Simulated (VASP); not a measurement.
# NbRh (P4/mmm) in VASP: a series of runs, part 2 of 2

VASP 6.6.1. The steps go on from the part before.

## Step 4: Single point, PBEsol+D3(BJ)

This run uses another cell than the first one, of 15.07 Å³/atom, 1.043 times its volume.

File INCAR:

```
  PREC = Accurate
  ENCUT = 520
  EDIFF = 1E-7
  ISMEAR = -1
  SIGMA = 0.15
  LREAL = F
  LASPH = T
  NELM = 60
  ALGO = Normal
  ISIF = 2
  LWAVE = F
  LCHARG = F
  GGA = PS
  IVDW = 12
  NBANDS = 21
```

File KPOINTS:

```
Automatic mesh
0
Gamma
  8 8 6
```

File POSCAR:

```
NbRh
1.0
    2.8229255998      0.0000000000      0.0000000000
    0.0000000000      2.8229255998      0.0000000000
    0.0000000000      0.0000000000      3.7834354713
Nb Rh
1 1
Direct
    0.0000000000      0.0000000000      0.0000000000
    0.5000000000      0.5000000000      0.5000000000
```

Launch:

```sh
cat potpaw_PBE.64/Nb_sv/POTCAR potpaw_PBE.64/Rh_pv/POTCAR > POTCAR
mpirun -np 1 vasp_std > vasp.out
```

It took 34 s on 1 thread of Intel Xeon 6975P-C, shared host; peak memory 0.18 GiB.

The run converged. Its results:

```
Free energy                : -21.4345 eV
Pressure                   : -3.3 GPa
Band gap on the k mesh     : zero (band 14 reaches 15.74 eV, above the bottom of band 15 at 10.96 eV)
Dispersion energy per atom : -0.715 eV
```

Stress tensor (GPa, compression positive):
```
-3.87  0.00  0.00
 0.00 -3.87  0.00
 0.00  0.00 -2.25
```

Levels at points of the mesh, in eV from the Fermi level:
```
           k point  band 12  band 13  band 14  band 15  band 16  band 17
(0.00, 0.00, 0.00)    -2.35    -0.97    -0.71     1.23     4.29     4.29
(0.50, 0.00, 0.00)    -1.87    -1.67    -1.53    -1.36     1.24     2.66
(0.50, 0.50, 0.00)     0.56     1.43     3.42     3.42     3.82     3.82
(0.00, 0.00, 0.50)    -1.59    -1.59    -1.52    -0.53     1.31     1.95
(0.50, 0.00, 0.50)    -2.48    -0.44     1.05     1.07     1.66     3.29
(0.50, 0.50, 0.50)    -2.01    -2.01    -1.37     0.57     2.79     6.23
```

Caveat: three body term missing; the PAW data sets were made with another functional, which shifts forces and pressure a little; pairwise dispersion overbinds metals, which lowers pressure and volume.

## Step 5: Single point, PBEsol+D3(BJ)

This run uses another cell than the first one, of 15.38 Å³/atom, 1.064 times its volume.

File INCAR:

```
ALGO = Normal ; EDIFF = 1E-6
ENCUT = 520 ; GGA = PS
ISIF = 2 ; ISMEAR = -1
IVDW = 12 ; LASPH = True
LCHARG = False ; LREAL = False
LWAVE = False ; NBANDS = 21
NELM = 100 ; PREC = Accurate
SIGMA = 0.15
```

File KPOINTS:

```
k-points
0
Gamma
  8 8 6
```

File POSCAR:

```
NbRh
1.0
    2.8420000000      0.0000000000      0.0000000000
    0.0000000000      2.8420000000      0.0000000000
    0.0000000000      0.0000000000      3.8090000000
Nb Rh
1 1
Direct
    0.0000000000      0.0000000000      0.0000000000
    0.5000000000      0.5000000000      0.5000000000
```

Potentials or basis: VASP PAW PBE potentials, release 64 (Nb_sv, Rh_pv).

Launch:

```sh
cat potpaw_PBE.64/Nb_sv/POTCAR potpaw_PBE.64/Rh_pv/POTCAR > POTCAR
mpirun -np 1 vasp_std > vasp.out
```

OUTCAR:

```text
EDIFF = 1E-6
   ENCUT = 520
   GGA = PS
   ISIF = 2
   ISMEAR = -1
   IVDW = 12
   LASPH = True
   LREAL = False
   NELM = 100
   PREC = Accurate
 IVDW          = 12

 ion  position               nearest neighbor table
   1  0.000  0.000  0.000-   2 2.77   2 2.77   2 2.77   2 2.77   2 2.77   2 2.77   2 2.77   2 2.77

   2  0.500  0.500  0.500-   1 2.77   1 2.77   1 2.77   1 2.77   1 2.77   1 2.77   1 2.77   1 2.77

  LATTYP: Found a simple tetragonal cell.
 ALAT       =     2.8420000000
 C/A-ratio  =     1.3402533427

  Lattice vectors:

 A1 = (   2.8420000000,   0.0000000000,   0.0000000000)
 A2 = (   0.0000000000,   2.8420000000,   0.0000000000)
 A3 = (   0.0000000000,   0.0000000000,   3.8090000000)

Analysis of symmetry for initial positions (statically):
=====================================================================
 Subroutine PRICEL returns:
 Original cell was already a primitive cell.

 Routine SETGRP: Setting up the symmetry group for a
 simple tetragonal supercell.

 Subroutine GETGRP returns: Found 16 space group operations
 (whereof 16 operations were pure point group operations)
 out of a pool of 16 trial point group operations.

The static configuration has the point symmetry D_4h.

Analysis of symmetry for dynamics (positions and initial velocities):
=====================================================================
 Subroutine PRICEL returns:
 Original cell was already a primitive cell.

 Routine SETGRP: Setting up the symmetry group for a
 simple tetragonal supercell.

 Subroutine GETGRP returns: Found 16 space group operations
 (whereof 16 operations were pure point group operations)
 out of a pool of 16 trial point group operations.

The dynamic configuration has the point symmetry D_4h.

[... 109 lines left out ...]
   NELECT =      28.0000    total number of electrons
   NUPDOWN=      -1.0000    fix difference up-down
   EMIN   =  10.00;   EMAX   =-10.00  energy-range for DOS
   EFERMI =   0.00;   METHOD = LEGACY
   ISMEAR =    -1;   SIGMA  =   0.15  broadening in eV -4-tet -1-fermi 0-gaus
   EFERMI_NEDOS =   21; number of points for ismear=-14 and -15
   IALGO  =     38    algorithm
   IMIX   =      4    mixing-type and parameters
     AMIX     =   0.40;   BMIX     =  1.00
     AMIX_MAG =   1.60;   BMIX_MAG =  1.00
  volume/ion in A,a.u.               =      15.38       103.81
  Fermi-wavevector in a.u.,A,eV,Ry     =   1.586504  2.998058 34.245789  2.516995
  Thomas-Fermi vector in A             =   2.685805
   LORBIT       =      0    0 simple, 1 ext, 2 COOP (PROOUT), +10 PAW based schemes
   GGA     = PS    functional components
   LHFCALC =     F    Hartree Fock is set to
   AEXX    =    0.0000 exact exchange contribution
   IVDW    =    12    specifies the selected vdW correction
   LEPSILON=     F    determine dielectric tensor
   LRPA    =     F    only Hartree local field effects (RPA)
 non-spin polarized calculation
  energy-cutoff  :      520.00
  volume of cell :       30.77
 maximum number of plane-waves:       842
 NGX is ok and might be reduce to    24
   NGX = 11   NGY = 11   NGZ = 15

 number of electron      27.9999998 magnetization

 Free energy of the ion-electron system (eV)
  ---------------------------------------------------
  ext. energy  EPLUGINS =         0.00000000
  ---------------------------------------------------
  free energy    TOTEN  =       -20.01101809 eV

  energy without entropy =      -19.88448170  energy(sigma->0) =      -19.94774990

 E-fermi :  11.9888     XC(G=0): -13.5058

 val. band max:       11.9493195380   @ k =   0.3750   0.1250   0.1667
 cond. band min:      12.0060574042   @ k =   0.3750   0.1250   0.0000
 fundamental gap:      0.0567378661
 Fermi energy:        11.9888353234

 k-point     1 :       0.0000    0.0000    0.0000
  band No.  band energies     occupation
      1     -42.7926      2.00000
      2     -34.4547      2.00000
      3     -34.2357      2.00000
      4     -34.2357      2.00000
      5     -18.8854      2.00000
      6     -18.3471      2.00000
[... 565 lines left out ...]
     20      23.3353      0.00000
     21      24.6557      0.00000

 [... further k-points ...]

------------------------ aborting loop because EDIFF is reached ----------------------------------------

 Edisp (eV)   -1.40190

 E8    (eV) :    -0.9737

  FORCE on cell =-STRESS in cart. coord.  units (eV):
  Direction    XX          YY          ZZ          XY          YZ          ZX
  --------------------------------------------------------------------------------------
  -------------------------------------------------------------------------------------
  Total      -1.62632    -1.62632    -1.39783     0.00000     0.00000     0.00000
  in kB     -84.69474   -84.69474   -72.79593     0.00000     0.00000     0.00000
  external pressure =      -80.73 kB  Pullay stress =        0.00 kB

 VOLUME and BASIS-vectors are now :
 -----------------------------------------------------------------------------
  energy-cutoff  :      520.00
  volume of cell :       30.77
      direct lattice vectors                 reciprocal lattice vectors
     2.842000000  0.000000000  0.000000000     0.351864884  0.000000000  0.000000000
     0.000000000  2.842000000  0.000000000     0.000000000  0.351864884  0.000000000
     0.000000000  0.000000000  3.809000000     0.000000000  0.000000000  0.262536099

 POSITION                                       TOTAL-FORCE (eV/Angst)
 -----------------------------------------------------------------------------------
      0.00000      0.00000      0.00000         0.000000      0.000000      0.000000
      1.42100      1.42100      1.90450         0.000000      0.000000      0.000000
 -----------------------------------------------------------------------------------
    total drift:                                0.000000      0.000000     -0.000000

  FREE ENERGIE OF THE ION-ELECTRON SYSTEM (eV)
  ---------------------------------------------------
  free  energy   TOTEN  =       -21.4129203666 eV

  energy  without entropy=      -21.2863839709  energy(sigma->0) =      -21.34965217
```

OSZICAR:

```text
N       E                     dE             d eps       ncg     rms          rms(c)
DAV:   1     0.312104859233E+03    0.31210E+03   -0.16806E+04  2520   0.148E+03
DAV:   2    -0.948600512729E+01   -0.32159E+03   -0.31340E+03  2688   0.510E+02
DAV:   3    -0.206484109084E+02   -0.11162E+02   -0.10607E+02  3746   0.904E+01
DAV:   4    -0.211878013808E+02   -0.53939E+00   -0.53604E+00  3620   0.155E+01
DAV:   5    -0.212024613870E+02   -0.14660E-01   -0.14658E-01  3670   0.246E+00    0.118E+01
DAV:   6    -0.201471709675E+02    0.10553E+01   -0.25353E+00  3206   0.150E+01    0.341E+00
DAV:   7    -0.201151250356E+02    0.32046E-01   -0.12648E+00  4014   0.785E+00    0.309E+00
DAV:   8    -0.200097072452E+02    0.10542E+00   -0.49947E-01  2862   0.475E+00    0.105E+00
DAV:   9    -0.200112569053E+02   -0.15497E-02   -0.20961E-02  2970   0.152E+00    0.157E-01
DAV:  10    -0.200109837516E+02    0.27315E-03   -0.23580E-03  3299   0.380E-01    0.509E-02
DAV:  11    -0.200110192299E+02   -0.35478E-04   -0.10960E-04  3522   0.961E-02    0.134E-02
DAV:  12    -0.200110185884E+02    0.64141E-06   -0.11217E-05  4034   0.288E-02    0.888E-03
DAV:  13    -0.200110180935E+02    0.49493E-06   -0.89116E-07  2045   0.108E-02
   1 F= -.21412920E+02 E0= -.21349652E+02  d E =-.126536E+00
```

stdout:

```text
POSCAR found type information on POSCAR NbRh
 POSCAR found :  2 types and       2 ions
 scaLAPACK will be used
 -----------------------------------------------------------------------------
|                                                                             |
|                                                                             |
|     You enforced a specific xc type in the INCAR file but a different       |
|     I HOPE YOU KNOW WHAT YOU ARE DOING!                                     |
|                                                                             |
 -----------------------------------------------------------------------------

 LDA part: xc-table for (Slater+PW92), standard interpolation
 POSCAR, INCAR and KPOINTS ok, starting setup
 FFT: planning ... GRIDC
 FFT: planning ... GRID_SOFT
 FFT: planning ... GRID
 WAVECAR not read
 entering main loop
```

Run time: 31 s. Hardware: 1 thread of Intel Xeon 6975P-C, shared host; peak memory 0.18 GiB.

Results:

```
Free energy                : -21.4129 eV
Pressure                   : -8.1 GPa
Band gap on the k mesh     : zero (band 14 reaches 15.33 eV, above the bottom of band 15 at 10.66 eV)
Dispersion energy per atom : -0.701 eV
```

Stress tensor (GPa, compression positive):
```
-8.47  0.00  0.00
 0.00 -8.47  0.00
 0.00  0.00 -7.28
```

Caveat: three body term missing; the PAW data sets were made with another functional, which shifts forces and pressure a little; pairwise dispersion overbinds metals, which lowers pressure and volume.

## Step 6: Summary

```tsv
cell	gap on the mesh (eV)	pressure (GPa)
a = 2.784, b = 2.784, c = 3.731 Å, 2 atoms	none	7.9
a = 2.804, b = 2.804, c = 3.758 Å, 2 atoms	none	2.0
a = 2.823, b = 2.823, c = 3.783 Å, 2 atoms	none	-3.3
a = 2.842, b = 2.842, c = 3.809 Å, 2 atoms	none	-8.1
```

Alike in all rows: task single point; level PBEsol+D3(BJ); potentials or basis VASP PAW PBE potentials, release 64 (Nb_sv, Rh_pv); no spin polarisation; k mesh 8 × 8 × 6; cutoff (eV) 520; smearing fermi-dirac 0.15 eV.

Caveats: three body term missing; the PAW data sets were made with another functional, which shifts forces and pressure a little; pairwise dispersion overbinds metals, which lowers pressure and volume.

Total energies depend on the potentials used, so only differences within one code and one set of settings carry meaning.
